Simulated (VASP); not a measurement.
# HoPaO4 (P4/mmm) in VASP: single point with LDA+U

Aim: the single point of HoPaO4 with LDA+U.

All numbers are computed with VASP 6.6.1; they aren't measurements. Logs are shortened: lines on timing, memory, paths and dates and some standing lists are left out, and cuts for length are marked.

## Step 1: The crystal as given

The structure is tetragonal, space group P4/mmm (No. 123). Conventional cell: a = 3.879 Å, b = 3.879 Å, c = 5.479 Å, α = 90.00°, β = 90.00°, γ = 90.00°. Ho (site symmetry 4/mmm) has 8 O at 2.40 Å as nearest neighbours. O (site symmetry 2mm) has 2 Pa at 2.35 Å and 2 Ho at 2.40 Å and 1 O at 2.65 Å as nearest neighbours. Pa (site symmetry 4/mmm) is surrounded by 8 O at 2.35 Å.

The cell comes from a database or a generator and needn't be the stable form of this composition.

## Step 2: Single point, LDA+U, collinear spin, typed start

Contents of INCAR:

```
SYSTEM = HoPaO4
ALGO     = Normal         ! electronic algorithm
EDIFF    = 1E-6           ! SCF threshold, eV
ENCUT    = 520            ! plane-wave cutoff, eV
GGA      = CA             ! functional
ISIF     = 2              ! what is computed and relaxed
ISMEAR   = 0              ! smearing method
ISPIN    = 2              ! spin polarisation
LASPH    = .True.         ! aspherical terms in the spheres
LCHARG   = .False.        ! write CHGCAR
LDAU     = .True.         ! DFT+U
LDAUJ    = 0 0 0        
LDAUL    = 3 -1 -1        ! shell
LDAUPRINT= 1            
LDAUTYPE = 2            
LDAUU    = 2.5 0 0        ! U, eV
LMAXMIX  = 6              ! l up to which the mixer works
LORBIT   = 11             ! projections on sites
LREAL    = .False.        ! projectors in reciprocal space
LWAVE    = .False.        ! write WAVECAR
MAGMOM   = 4 0 0 0 0 0    ! initial moments
NBANDS   = 42             ! bands
NELM     = 150            ! most SCF steps
PREC     = Accurate       ! precision mode
SIGMA    = 0.05           ! smearing width, eV
```

Contents of KPOINTS:

```
k-points
0
Gamma
  4 4 3
  0 0 0
```

Contents of POSCAR:

```
HoPaO4
1.0
    3.8791164500      0.0000000000      0.0000000000
    0.0000000000      3.8791164500      0.0000000000
    0.0000000000      0.0000000000      5.4790199300
Ho O Pa
1 4 1
Direct
    0.0000000000      0.0000000000      0.0000000000
    0.5000000000      0.0000000000      0.7417783200
    0.0000000000      0.5000000000      0.2582216800
    0.5000000000      0.0000000000      0.2582216800
    0.0000000000      0.5000000000      0.7417783200
    0.5000000000      0.5000000000      0.5000000000
```

Potentials or basis: VASP PAW PBE potentials, release 64 (Ho, O, Pa).

The run is started by

```
$ cat potpaw_PBE.64/Ho/POTCAR potpaw_PBE.64/O/POTCAR potpaw_PBE.64/Pa/POTCAR > POTCAR
$ mpirun -np 1 vasp_std > vasp.out
```

OUTCAR:

```text
SYSTEM = HoPaO4
   EDIFF = 1E-6
   ENCUT = 520
   GGA = CA
   ISIF = 2
   ISMEAR = 0
   ISPIN = 2
   LASPH = .True.
   LORBIT = 11
   LREAL = .False.
   NELM = 150
   PREC = Accurate

 ion  position               nearest neighbor table
   1  0.000  0.000  0.000-   2 2.40   3 2.40   4 2.40   5 2.40   3 2.40   5 2.40   2 2.40   4 2.40

   2  0.500  0.000  0.742-   6 2.35   6 2.35   1 2.40   1 2.40
   3  0.000  0.500  0.258-   6 2.35   6 2.35   1 2.40   1 2.40
   4  0.500  0.000  0.258-   6 2.35   6 2.35   1 2.40   1 2.40
   5  0.000  0.500  0.742-   6 2.35   6 2.35   1 2.40   1 2.40
   6  0.500  0.500  0.500-   2 2.35   3 2.35   4 2.35   5 2.35   2 2.35   4 2.35   3 2.35   5 2.35

  LATTYP: Found a simple tetragonal cell.
 ALAT       =     3.8791164500
 C/A-ratio  =     1.4124401782

  Lattice vectors:

 A1 = (   3.8791164500,   0.0000000000,   0.0000000000)
 A2 = (   0.0000000000,   3.8791164500,   0.0000000000)
 A3 = (   0.0000000000,   0.0000000000,   5.4790199300)

Analysis of symmetry for initial positions (statically):
=====================================================================
 Subroutine PRICEL returns:
 Original cell was already a primitive cell.

 Routine SETGRP: Setting up the symmetry group for a
 simple tetragonal supercell.

 Subroutine GETGRP returns: Found 16 space group operations
 (whereof 16 operations were pure point group operations)
 out of a pool of 16 trial point group operations.

The static configuration has the point symmetry D_4h.

Analysis of symmetry for dynamics (positions and initial velocities):
=====================================================================
 Subroutine PRICEL returns:
 Original cell was already a primitive cell.

 Routine SETGRP: Setting up the symmetry group for a
 simple tetragonal supercell.

 Subroutine GETGRP returns: Found 16 space group operations
 (whereof 16 operations were pure point group operations)
 out of a pool of 16 trial point group operations.

The dynamic configuration has the point symmetry D_4h.

Analysis of structural, dynamic, and magnetic symmetry:
=====================================================================
 Subroutine PRICEL returns:
 Original cell was already a primitive cell.

 Routine SETGRP: Setting up the symmetry group for a
 simple tetragonal supercell.

 Subroutine GETGRP returns: Found 16 space group operations
 (whereof 16 operations were pure point group operations)
 out of a pool of 16 trial point group operations.

The overall configuration has the point symmetry D_4h.

 Subroutine INISYM returns: Found 16 space group operations
 (whereof 16 operations are pure point group operations),
 and found     1 'primitive' translations

----------------------------------------------------------------------------------------

                                     Primitive cell

  volume of cell :      82.4458

  direct lattice vectors                    reciprocal lattice vectors
     3.879116450  0.000000000  0.000000000     0.257790663  0.000000000  0.000000000
     0.000000000  3.879116450  0.000000000     0.000000000  0.257790663  0.000000000
     0.000000000  0.000000000  5.479019930     0.000000000  0.000000000  0.182514394

  length of vectors
     3.879116450  3.879116450  5.479019930     0.257790663  0.257790663  0.182514394

  position of ions in fractional coordinates (direct lattice)
     0.000000000  0.000000000  0.000000000
     0.500000000  0.000000000  0.741778320
     0.000000000  0.500000000  0.258221680
     0.500000000  0.000000000  0.258221680
[... 109 lines left out ...]
 maximum number of plane-waves:      2234
 NGX is ok and might be reduce to    30
   NGX = 15   NGY = 15   NGZ = 21

atom =   1  type =  1  l = 3

 onsite density matrix

spin component  1

  0.9952 -0.0000 -0.0007 -0.0000  0.0000 -0.0000  0.0000
 -0.0000  0.9947  0.0000  0.0000 -0.0000  0.0000 -0.0000
 -0.0007  0.0000  0.9955  0.0000  0.0000  0.0000 -0.0000
 -0.0000  0.0000  0.0000  0.9960  0.0000 -0.0000 -0.0000
  0.0000 -0.0000  0.0000  0.0000  0.9955  0.0000  0.0007
 -0.0000  0.0000  0.0000 -0.0000  0.0000  1.0062  0.0000
  0.0000 -0.0000 -0.0000 -0.0000  0.0007  0.0000  0.9952

spin component  2

  0.3855 -0.0000  0.4716  0.0000  0.0000  0.0000 -0.0000
 -0.0000  0.9914 -0.0000  0.0000  0.0000  0.0000 -0.0000
  0.4716 -0.0000  0.6247 -0.0000 -0.0000  0.0000  0.0000
  0.0000  0.0000 -0.0000  0.0169 -0.0000  0.0000  0.0000
  0.0000  0.0000 -0.0000 -0.0000  0.6247 -0.0000 -0.4716
  0.0000  0.0000  0.0000  0.0000 -0.0000  0.0617 -0.0000
 -0.0000 -0.0000  0.0000  0.0000 -0.4716 -0.0000  0.3855

 occupancies and eigenvectors

  o =  0.0169  v =  0.0000  0.0000  0.0000  0.0000  0.0000  0.0000  0.0000  0.0000  0.0000 -0.0000  1.0000  0.0000 -0.0000  0.0000      0.0000  0.0000  0.0000  0.0000  0.0000  0.0000  0.0000  0.0000  0.0000  0.0000  0.0000  0.0000  0.0000  0.0000
  o =  0.0186  v =  0.0000  0.0000  0.0000  0.0000  0.0000  0.0000  0.0000  0.0000  0.0000  0.0000 -0.0000  0.6141  0.0000  0.7892      0.0000  0.0000  0.0000  0.0000  0.0000  0.0000  0.0000  0.0000  0.0000  0.0000  0.0000  0.0000  0.0000  0.0000
  o =  0.0186  v =  0.0000  0.0000  0.0000  0.0000  0.0000  0.0000  0.0000 -0.7892  0.0000  0.6141  0.0000  0.0000  0.0000 -0.0000      0.0000  0.0000  0.0000  0.0000  0.0000  0.0000  0.0000  0.0000  0.0000  0.0000  0.0000  0.0000  0.0000  0.0000
  o =  0.0617  v =  0.0000  0.0000  0.0000  0.0000  0.0000  0.0000  0.0000  0.0000  0.0000  0.0000 -0.0000  0.0000 -1.0000  0.0000      0.0000  0.0000  0.0000  0.0000  0.0000  0.0000  0.0000  0.0000  0.0000  0.0000  0.0000  0.0000  0.0000  0.0000
  o =  0.9914  v =  0.0000  0.0000  0.0000  0.0000  0.0000  0.0000  0.0000  0.0000  1.0000  0.0000 -0.0000 -0.0000  0.0000  0.0000      0.0000  0.0000  0.0000  0.0000  0.0000  0.0000  0.0000  0.0000  0.0000  0.0000  0.0000  0.0000  0.0000  0.0000
  o =  0.9916  v =  0.0000  0.0000  0.0000  0.0000  0.0000  0.0000  0.0000  0.0000  0.0000 -0.0000  0.0000  0.7892  0.0000 -0.6141      0.0000  0.0000  0.0000  0.0000  0.0000  0.0000  0.0000  0.0000  0.0000  0.0000  0.0000  0.0000  0.0000  0.0000
  o =  0.9916  v =  0.0000  0.0000  0.0000  0.0000  0.0000  0.0000  0.0000  0.6141  0.0000  0.7892  0.0000  0.0000  0.0000 -0.0000      0.0000  0.0000  0.0000  0.0000  0.0000  0.0000  0.0000  0.0000  0.0000  0.0000  0.0000  0.0000  0.0000  0.0000
  o =  0.9946  v = -0.7837 -0.0000 -0.6211 -0.0000  0.0000 -0.0000  0.0000  0.0000  0.0000  0.0000  0.0000  0.0000  0.0000  0.0000      0.0000  0.0000  0.0000  0.0000  0.0000  0.0000  0.0000  0.0000  0.0000  0.0000  0.0000  0.0000  0.0000  0.0000
  o =  0.9946  v =  0.0000  0.0000  0.0000  0.0000  0.6211 -0.0000 -0.7837  0.0000  0.0000  0.0000  0.0000  0.0000  0.0000  0.0000      0.0000  0.0000  0.0000  0.0000  0.0000  0.0000  0.0000  0.0000  0.0000  0.0000  0.0000  0.0000  0.0000  0.0000
  o =  0.9947  v =  0.0000  1.0000 -0.0000 -0.0000 -0.0000 -0.0000  0.0000  0.0000  0.0000  0.0000  0.0000  0.0000  0.0000  0.0000      0.0000  0.0000  0.0000  0.0000  0.0000  0.0000  0.0000  0.0000  0.0000  0.0000  0.0000  0.0000  0.0000  0.0000
  o =  0.9960  v =  0.0000  0.0000 -0.0000  1.0000 -0.0000  0.0000 -0.0000  0.0000  0.0000  0.0000  0.0000  0.0000  0.0000  0.0000      0.0000  0.0000  0.0000  0.0000  0.0000  0.0000  0.0000  0.0000  0.0000  0.0000  0.0000  0.0000  0.0000  0.0000
  o =  0.9961  v =  0.6211 -0.0000 -0.7837 -0.0000  0.0000 -0.0000  0.0000  0.0000  0.0000  0.0000  0.0000  0.0000  0.0000  0.0000      0.0000  0.0000  0.0000  0.0000  0.0000  0.0000  0.0000  0.0000  0.0000  0.0000  0.0000  0.0000  0.0000  0.0000
  o =  0.9961  v =  0.0000 -0.0000  0.0000  0.0000  0.7837  0.0000  0.6211  0.0000  0.0000  0.0000  0.0000  0.0000  0.0000  0.0000      0.0000  0.0000  0.0000  0.0000  0.0000  0.0000  0.0000  0.0000  0.0000  0.0000  0.0000  0.0000  0.0000  0.0000
  o =  1.0062  v =  0.0000 -0.0000  0.0000  0.0000 -0.0000 -1.0000  0.0000  0.0000  0.0000  0.0000  0.0000  0.0000  0.0000  0.0000      0.0000  0.0000  0.0000  0.0000  0.0000  0.0000  0.0000  0.0000  0.0000  0.0000  0.0000  0.0000  0.0000  0.0000

 number of electron      58.0000008 magnetization       3.9999981

 Free energy of the ion-electron system (eV)
  ---------------------------------------------------
  ext. energy  EPLUGINS =         0.00000000
  ---------------------------------------------------
  free energy    TOTEN  =       -61.71752573 eV

  energy without entropy =      -61.71752573  energy(sigma->0) =      -61.71752573

 E-fermi :   4.6107     XC(G=0): -11.6991

 val. band max:        4.2988871934   @ k =   0.5000   0.5000   0.0000
 cond. band min:       5.9469383567   @ k =   0.5000   0.0000   0.3333
 fundamental gap:      1.6480511633
 Fermi energy:         4.6107110817

 spin component 1

 k-point     1 :       0.0000    0.0000    0.0000
  band No.  band energies     occupation
      1     -42.4646      1.00000
      2     -36.2275      1.00000
      3     -17.7532      1.00000
      4     -17.3400      1.00000
      5     -17.3400      1.00000
      6     -14.3994      1.00000
[... 517 lines left out ...]
     40       9.5803      0.00000
     41      11.0463      0.00000
 Fermi energy:         4.6107110817

 spin component 2

 k-point     1 :       0.0000    0.0000    0.0000
  band No.  band energies     occupation
      1     -40.8832      1.00000
      2     -36.2266      1.00000
      3     -16.8313      1.00000
      4     -16.2194      1.00000
      5     -16.2194      1.00000
      6     -14.2090      1.00000
[... 517 lines left out ...]
     40       9.7257      0.00000
     41      11.1464      0.00000
 [bands above 41 left out]

------------------------ aborting loop because EDIFF is reached ----------------------------------------

  FORCE on cell =-STRESS in cart. coord.  units (eV):
  Direction    XX          YY          ZZ          XY          YZ          ZX
  --------------------------------------------------------------------------------------
  -------------------------------------------------------------------------------------
  Total      -10.3413906    -10.3413906     -9.9717978      0.0000000      0.0000000     -0.0000000
  in kB     -200.9652689   -200.9652689   -193.7829362      0.0000000      0.0000000     -0.0000000
  external PRESSURE =    -198.5711580 kB  Pullay stress =       0.0000000 kB

 VOLUME and BASIS-vectors are now :
 -----------------------------------------------------------------------------
  energy-cutoff  :      520.00
  volume of cell :       82.45
      direct lattice vectors                 reciprocal lattice vectors
     3.879116450  0.000000000  0.000000000     0.257790663  0.000000000  0.000000000
     0.000000000  3.879116450  0.000000000     0.000000000  0.257790663  0.000000000
     0.000000000  0.000000000  5.479019930     0.000000000  0.000000000  0.182514394

 POSITION                                       TOTAL-FORCE (eV/Angst)
 -----------------------------------------------------------------------------------
      0.00000      0.00000      0.00000        -0.000000      0.000000     -0.000000
      1.93956      0.00000      4.06422         0.000000      0.000000     -0.428217
      0.00000      1.93956      1.41480        -0.000000     -0.000000      0.428217
      1.93956      0.00000      1.41480        -0.000000     -0.000000      0.428217
      0.00000      1.93956      4.06422         0.000000      0.000000     -0.428217
      1.93956      1.93956      2.73951        -0.000000      0.000000     -0.000000
 -----------------------------------------------------------------------------------
    total drift:                                0.000000     -0.000000     -0.000000

  FREE ENERGIE OF THE ION-ELECTRON SYSTEM (eV)
  ---------------------------------------------------
  free  energy   TOTEN  =       -61.7175257339 eV

  energy  without entropy=      -61.7175257339  energy(sigma->0) =      -61.71752573

 total charge

# of ion       s       p       d       f       tot
--------------------------------------------------
    1        2.050   5.755   0.440  10.059  18.304
    2        1.552   3.431   0.000   0.000   4.983
    3        1.552   3.431   0.000   0.000   4.983
    4        1.552   3.431   0.000   0.000   4.983
    5        1.552   3.431   0.000   0.000   4.983
    6        2.158   6.065   1.110   1.312  10.645
--------------------------------------------------
tot         10.416  25.543   1.550  11.370  48.880

 magnetization (x)

# of ion       s       p       d       f       tot
--------------------------------------------------
    1        0.001  -0.027   0.013   3.887   3.874
    2        0.000   0.013   0.000   0.000   0.013
    3        0.000   0.013   0.000   0.000   0.013
    4        0.000   0.013   0.000   0.000   0.013
    5        0.000   0.013   0.000   0.000   0.013
    6       -0.000   0.000  -0.000   0.001   0.001
--------------------------------------------------
tot          0.003   0.025   0.013   3.888   3.929
```

It took 11 min on 1 thread of AMD EPYC 9R45 (Zen 5), shared host; peak memory 0.21 GiB.

Results:

- Free energy: -61.7175 eV
- Pressure: -19.9 GPa
- Largest force: 0.428 eV/Å
- Band gap on the k mesh: 1.65 eV, indirect (least direct gap 1.69 eV)
- Net moment: 4.00 μB per cell
- Site moments: Ho +3.87; O +0.01; Pa +0.00 μB
- Valence electrons inside the program's atomic spheres: Ho 18.30; O 4.98; Pa 10.64

Forces on the atoms (eV/Å):
```
Ho   0.000  0.000  0.000
O    0.000  0.000 -0.428
O    0.000  0.000  0.428
O    0.000  0.000  0.428
O    0.000  0.000 -0.428
Pa   0.000  0.000  0.000
```

Eigenvalues of the final occupation matrices:
```tsv
site	spin	trace	eigenvalues
site 1 f	1	6.98	0.99 0.99 0.99 1.00 1.00 1.00 1.01
site 1 f	2	3.09	0.02 0.02 0.02 0.06 0.99 0.99 0.99
```

Caveat: the magnetic or orbital state may not be the lowest; the PAW data sets were made with another functional, which shifts forces and pressure a little; spin-orbit coupling is left out, which moves the levels of the heavy elements; an odd mesh through Γ misses points on the zone boundary, where band edges often lie. The state reached can hang on the start; a lower one may exist.
